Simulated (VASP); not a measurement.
# ZrCu (Pm-3m) in VASP: further runs

Runs on ZrCu. Level: r2SCAN. Tasks: relaxation of cell and atoms.

Program: VASP 6.6.1. These are calculated values, not measurements. Logs are shortened: lines on timing, memory, paths and dates and some standing lists are left out, and cuts for length are marked.

## 1. The cell of the first run

It takes space group Pm-3m (No. 221, cubic). The conventional cell has a = 3.253 Å, b = 3.253 Å, c = 3.253 Å, α = 90.00°, β = 90.00°, γ = 90.00°. Within 3.7 Å of Zr (site symmetry m-3m) lie 8 Cu at 2.82 Å and 6 Zr at 3.25 Å. Within 3.7 Å of Cu (site symmetry m-3m) lie 8 Zr at 2.82 Å and 6 Cu at 3.25 Å.

## 2. Relaxation of cell and atoms, r2SCAN

POSCAR reads:

```
ZrCu
1.0
    3.2526600000      0.0000000000      0.0000000000
    0.0000000000      3.2526600000      0.0000000000
    0.0000000000      0.0000000000      3.2526600000
Zr Cu
1 1
Direct
    0.5000000000      0.5000000000      0.5000000000
    0.0000000000      0.0000000000      0.0000000000
```

INCAR.step1 reads:

```
PREC = Accurate ; ENCUT = 600
ISMEAR = 1 ; SIGMA = 0.1
LREAL = False ; LASPH = True
NELM = 60 ; GGA = PE
ALGO = Normal ; EDIFF = 1E-4
LWAVE = True ; LCHARG = False
```

INCAR.step2 reads:

```
PREC = Accurate ; ENCUT = 600
EDIFF = 1E-7 ; ISMEAR = 1
SIGMA = 0.1 ; LREAL = False
LASPH = True ; NELM = 60
ALGO = Normal ; ISIF = 3
LWAVE = False ; LCHARG = False
METAGGA = R2SCAN ; LMIXTAU = True
IBRION = 2 ; NSW = 80
EDIFFG = -0.01 ; ISTART = 1
```

KPOINTS reads:

```
Automatic mesh
0
Gamma
  9 9 9
```

Potentials or basis: VASP PAW PBE potentials, release 64 (Zr_sv, Cu).

Command:

```sh
cat potpaw_PBE.64/Zr_sv/POTCAR potpaw_PBE.64/Cu/POTCAR > POTCAR
cp INCAR.step1 INCAR
mpirun -np 1 vasp_std > vasp.out
cp INCAR.step2 INCAR
mpirun -np 1 vasp_std > vasp.out
```

OUTCAR:

```text
PREC = Accurate
   ENCUT = 600
   EDIFF = 1E-7
   ISMEAR = 1
   LREAL = False
   LASPH = True
   NELM = 60
   ISIF = 3
   METAGGA = R2SCAN
   IBRION = 2
   NSW = 80
   EDIFFG = -0.01
   ISTART = 1

 ion  position               nearest neighbor table
   1  0.500  0.500  0.500-   2 2.82   2 2.82   2 2.82   2 2.82   2 2.82   2 2.82   2 2.82   2 2.82

   2  0.000  0.000  0.000-   1 2.82   1 2.82   1 2.82   1 2.82   1 2.82   1 2.82   1 2.82   1 2.82

  LATTYP: Found a simple cubic cell.
 ALAT       =     3.2526600000

  Lattice vectors:

 A1 = (   3.2526600000,   0.0000000000,   0.0000000000)
 A2 = (   0.0000000000,   3.2526600000,   0.0000000000)
 A3 = (   0.0000000000,   0.0000000000,   3.2526600000)

Analysis of symmetry for initial positions (statically):
=====================================================================
 Subroutine PRICEL returns:
 Original cell was already a primitive cell.

 Routine SETGRP: Setting up the symmetry group for a
 simple cubic supercell.

 Subroutine GETGRP returns: Found 48 space group operations
 (whereof 48 operations were pure point group operations)
 out of a pool of 48 trial point group operations.

The static configuration has the point symmetry O_h .

Analysis of symmetry for dynamics (positions and initial velocities):
=====================================================================
 Subroutine PRICEL returns:
 Original cell was already a primitive cell.

 Routine SETGRP: Setting up the symmetry group for a
 simple cubic supercell.

 Subroutine GETGRP returns: Found 48 space group operations
 (whereof 48 operations were pure point group operations)
 out of a pool of 48 trial point group operations.

The dynamic configuration has the point symmetry O_h .

 Subroutine INISYM returns: Found 48 space group operations
 (whereof 48 operations are pure point group operations),
 and found     1 'primitive' translations

----------------------------------------------------------------------------------------

                                     Primitive cell

  volume of cell :      34.4125

  direct lattice vectors                    reciprocal lattice vectors
     3.252660000  0.000000000  0.000000000     0.307440679  0.000000000  0.000000000
     0.000000000  3.252660000  0.000000000     0.000000000  0.307440679  0.000000000
     0.000000000  0.000000000  3.252660000     0.000000000  0.000000000  0.307440679

  length of vectors
     3.252660000  3.252660000  3.252660000     0.307440679  0.307440679  0.307440679

  position of ions in fractional coordinates (direct lattice)
     0.500000000  0.500000000  0.500000000
     0.000000000  0.000000000  0.000000000

  ion indices of the primitive-cell ions
   primitive index   ion index
                 1           1
                 2           2

----------------------------------------------------------------------------------------

 KPOINTS: Automatic mesh

Automatic generation of k-mesh.
 Grid dimensions read from file:
 generate k-points for:    9    9    9

 Generating k-lattice:

  Cartesian coordinates                     Fractional coordinates (reciprocal lattice)
     0.034160075  0.000000000  0.000000000     0.111111111  0.000000000  0.000000000
     0.000000000  0.034160075  0.000000000     0.000000000  0.111111111  0.000000000
     0.000000000  0.000000000  0.034160075     0.000000000  0.000000000  0.111111111

  Length of vectors
     0.034160075  0.034160075  0.034160075

  Shift w.r.t. Gamma in fractional coordinates (k-lattice)
     0.000000000  0.000000000  0.000000000

 Subroutine IBZKPT returns following result:
 ===========================================

 Found     35 irreducible k-points:

 Following reciprocal coordinates:
            Coordinates               Weight
  0.000000  0.000000  0.000000      1.000000
  0.111111  0.000000  0.000000      6.000000
  0.222222  0.000000  0.000000      6.000000
  0.333333  0.000000  0.000000      6.000000
  0.444444  0.000000  0.000000      6.000000
  0.111111  0.111111  0.000000     12.000000
[... 16 lines left out ...]
  0.333333  0.333333  0.111111     24.000000
  0.444444  0.333333  0.111111     48.000000
 [... further k-points ...]
   k-points           NKPTS =     35   k-points in BZ     NKDIM =     35   number of bands    NBANDS=     15
   number of dos      NEDOS =    301   number of ions     NIONS =      2
   total plane-waves  NPLWV =  21952
   dimension x,y,z NGX =    28 NGY =   28 NGZ =   28
   dimension x,y,z NGXF=    56 NGYF=   56 NGZF=   56
   ions per type =               1   1
   NGX,Y,Z   is equivalent  to a cutoff of  14.31, 14.31, 14.31 a.u.
   NGXF,Y,Z  is equivalent  to a cutoff of  28.62, 28.62, 28.62 a.u.
 SYSTEM =  unknown system
   PREC   = accura    normal or accurate (medium, high low for compatibility)
   ISTART =      1    job   : 0-new  1-cont  2-samecut
   ICHARG =      0    charge: 1-file 2-atom 10-const
   ISPIN  =      1    spin polarized calculation?
   LNONCOLLINEAR =      F non collinear calculations
   LSORBIT =      F    spin-orbit coupling
   LASPH  =      T    aspherical Exc in radial PAW
   ENCUT  =  600.0 eV  44.10 Ry    6.64 a.u.   6.50  6.50  6.50*2*pi/ulx,y,z
   NELM   =     60;   NELMIN=  2; NELMDL=  0     # of ELM steps
   EDIFF  = 0.1E-06   stopping-criterion for ELM
   LREAL  =      F    real-space projection
   EDIFFG = -.1E-01   stopping-criterion for IOM
   NSW    =     80    number of steps for IOM
   IBRION =      2    ionic relax: 0-MD 1-quasi-New 2-CG
   NFREE  =      1    steps in history (QN), initial steepest desc. (CG)
   ISIF   =      3    stress and relaxation
   ISYM   =      2    0-nonsym 1-usesym 2-fastsym
   POTIM  = 0.5000    time-step for ionic-motion
   TEBEG  =    0.0;   TEEND  =   0.0 temperature during run
   PSTRESS=    0.0 pullay stress
   NELECT =      23.0000    total number of electrons
   NUPDOWN=      -1.0000    fix difference up-down
   EMIN   =  10.00;   EMAX   =-10.00  energy-range for DOS
   EFERMI =   0.00;   METHOD = LEGACY
   ISMEAR =     1;   SIGMA  =   0.10  broadening in eV -4-tet -1-fermi 0-gaus
   EFERMI_NEDOS =   21; number of points for ismear=-14 and -15
   IALGO  =     38    algorithm
   IMIX   =      4    mixing-type and parameters
     AMIX     =   0.40;   BMIX     =  1.00
     AMIX_MAG =   1.60;   BMIX_MAG =  1.00
  volume/ion in A,a.u.               =      17.21       116.11
  Fermi-wavevector in a.u.,A,eV,Ry     =   1.431349  2.704857 27.875059  2.048759
  Thomas-Fermi vector in A             =   2.551095
   LORBIT       =      0    0 simple, 1 ext, 2 COOP (PROOUT), +10 PAW based schemes
   METAGGA = R2SCAN    functional components
   LHFCALC =     F    Hartree Fock is set to
   AEXX    =    0.0000 exact exchange contribution
   IVDW    =     0    specifies the selected vdW correction
   LEPSILON=     F    determine dielectric tensor
   LRPA    =     F    only Hartree local field effects (RPA)
 conjugate gradient relaxation of ions
 non-spin polarized calculation
 Methfessel and Paxton  Order N= 1 SIGMA  =   0.10
  energy-cutoff  :      600.00
  volume of cell :       34.41
 maximum number of plane-waves:      1189
 NGX is ok and might be reduce to    28
   NGX = 13   NGY = 13   NGZ = 13

--------------------------------------- Ionic step        1  -------------------------------------------

 number of electron      23.0000015 magnetization

 Free energy of the ion-electron system (eV)
  ---------------------------------------------------
  ext. energy  EPLUGINS =         0.00000000
  ---------------------------------------------------
  free energy    TOTEN  =       -33.76530745 eV

  energy without entropy =      -33.76387958  energy(sigma->0) =      -33.76483150

------------------------ aborting loop because EDIFF is reached ----------------------------------------

  FORCE on cell =-STRESS in cart. coord.  units (eV):
  Direction    XX          YY          ZZ          XY          YZ          ZX
  --------------------------------------------------------------------------------------
  -------------------------------------------------------------------------------------
  Total        0.0349387      0.0349387      0.0349387      0.0000000      0.0000000      0.0000000
  in kB        1.6266772      1.6266772      1.6266772      0.0000000      0.0000000      0.0000000
  external PRESSURE =       1.6266772 kB  Pullay stress =       0.0000000 kB

 VOLUME and BASIS-vectors are now :
 -----------------------------------------------------------------------------
  energy-cutoff  :      600.00
  volume of cell :       34.41
      direct lattice vectors                 reciprocal lattice vectors
     3.252660000  0.000000000  0.000000000     0.307440679  0.000000000  0.000000000
     0.000000000  3.252660000  0.000000000     0.000000000  0.307440679  0.000000000
     0.000000000  0.000000000  3.252660000     0.000000000  0.000000000  0.307440679
[... 37 lines left out ...]
 POSITION                                       TOTAL-FORCE (eV/Angst)
 -----------------------------------------------------------------------------------
      1.62770      1.62770      1.62770         0.000000      0.000000      0.000000
      0.00000      0.00000      0.00000        -0.000000     -0.000000      0.000000
 -----------------------------------------------------------------------------------
    total drift:                               -0.000000      0.000000      0.000000

  FREE ENERGIE OF THE ION-ELECTRON SYSTEM (eV)
  ---------------------------------------------------
  free  energy   TOTEN  =       -33.7653221606 eV

  energy  without entropy=      -33.7639463889  energy(sigma->0) =      -33.76486357

--------------------------------------- Ionic step        3  -------------------------------------------

 number of electron      23.0000015 magnetization

 Free energy of the ion-electron system (eV)
  ---------------------------------------------------
  ext. energy  EPLUGINS =         0.00000000
  ---------------------------------------------------
  free energy    TOTEN  =       -33.76533674 eV

  energy without entropy =      -33.76393916  energy(sigma->0) =      -33.76487088

 E-fermi :   8.6717     XC(G=0): -12.7148

 val. band max:        8.6595462260   @ k =   0.1111   0.1111   0.1111
 cond. band min:       8.6727744890   @ k =   0.1111   0.1111   0.0000
 fundamental gap:      0.0132282630
 Fermi energy:         8.6717321988

 k-point     1 :       0.0000    0.0000    0.0000
  band No.  band energies     occupation
      1     -41.8590      2.00000
      2     -18.9684      2.00000
      3     -18.9684      2.00000
      4     -18.9684      2.00000
      5       1.0829      2.00000
      6       4.3534      2.00000
      7       4.3534      2.00000
      8       5.5467      2.00000
      9       5.5467      2.00000
     10       5.5467      2.00000
     11       8.6109      1.84765
     12       8.6109      1.84765
     13      12.9642      0.00000
     14      12.9642      0.00000
     15      12.9642      0.00000
[... 397 lines left out ...]
 k-point    24 :       0.4444    0.3333    0.1111
  band No.  band energies     occupation
      1     -41.7801      2.00000
      2     -19.3932      2.00000
      3     -19.2760      2.00000
      4     -18.9478      2.00000
      5       4.0599      2.00000
      6       4.6763      2.00000
      7       5.1889      2.00000
      8       5.2365      2.00000
      9       5.6293      2.00000
     10       6.2459      2.00000
     11       7.6251      2.00000
     12       8.8666     -0.01883
     13       9.7517     -0.00000
     14      11.7517      0.00000
     15      11.9492      0.00000

 [... further k-points ...]
[... 5 lines left out ...]
  --------------------------------------------------------------------------------------
  -------------------------------------------------------------------------------------
  Total       -0.0002640     -0.0002640     -0.0002640      0.0000000      0.0000000     -0.0000000
  in kB       -0.0122719     -0.0122719     -0.0122719      0.0000000      0.0000000     -0.0000000
  external PRESSURE =      -0.0122719 kB  Pullay stress =       0.0000000 kB

 VOLUME and BASIS-vectors are now :
 -----------------------------------------------------------------------------
  energy-cutoff  :      600.00
  volume of cell :       34.47
      direct lattice vectors                 reciprocal lattice vectors
     3.254342385  0.000000000  0.000000000     0.307281743 -0.000000000  0.000000000
     0.000000000  3.254342385 -0.000000000    -0.000000000  0.307281743 -0.000000000
     0.000000000  0.000000000  3.254342385    -0.000000000  0.000000000  0.307281743

 POSITION                                       TOTAL-FORCE (eV/Angst)
 -----------------------------------------------------------------------------------
      1.62717      1.62717      1.62717         0.000000      0.000000      0.000000
      0.00000      0.00000      0.00000        -0.000000     -0.000000      0.000000
 -----------------------------------------------------------------------------------
    total drift:                               -0.000000      0.000000      0.000000

  FREE ENERGIE OF THE ION-ELECTRON SYSTEM (eV)
  ---------------------------------------------------
  free  energy   TOTEN  =       -33.7653367377 eV

  energy  without entropy=      -33.7639391565  energy(sigma->0) =      -33.76487088

 reached required accuracy - stopping structural energy minimisation
```

Wall time 3.3 min (1 thread of Intel Xeon 8259CL, shared host); peak memory 0.19 GiB.

Results:

```
Free energy                           : -33.7653 eV
Relaxed volume                        : 17.23 Å³/atom
Relaxed cell                          : a = 3.254 Å, b = 3.254 Å, c = 3.254 Å, α = 90.00°, β = 90.00°, γ = 90.00°
Space group after relaxing (to 0.1 Å) : Pm-3m (No. 221)
Energy gained by relaxing             : 0.0 meV/atom
Ionic steps                           : 3
Pressure after relaxing               : 0.0 GPa
Band gap on the k mesh                : zero (an odd number of electrons rules out a gap without spin polarisation)
```

Final structure:
```
CELL_PARAMETERS angstrom
3.25434 0.00000 0.00000
0.00000 3.25434 0.00000
0.00000 0.00000 3.25434
ATOMIC_POSITIONS crystal
Zr 0.50000 0.50000 0.50000
Cu 0.00000 0.00000 0.00000
```

Levels at points of the mesh, in eV from the Fermi level:
```
           k point  band 9  band 10  band 11  band 12  band 13  band 14  band 15
(0.00, 0.00, 0.00)   -3.13    -3.13    -0.06    -0.06     4.29     4.29     4.29
```

Caveat: the PAW data sets were made with another functional, which shifts forces and pressure a little.

[end of part 1 of 2]

The gap in the log of VASP goes by the Fermi energy; the results here count the filled bands.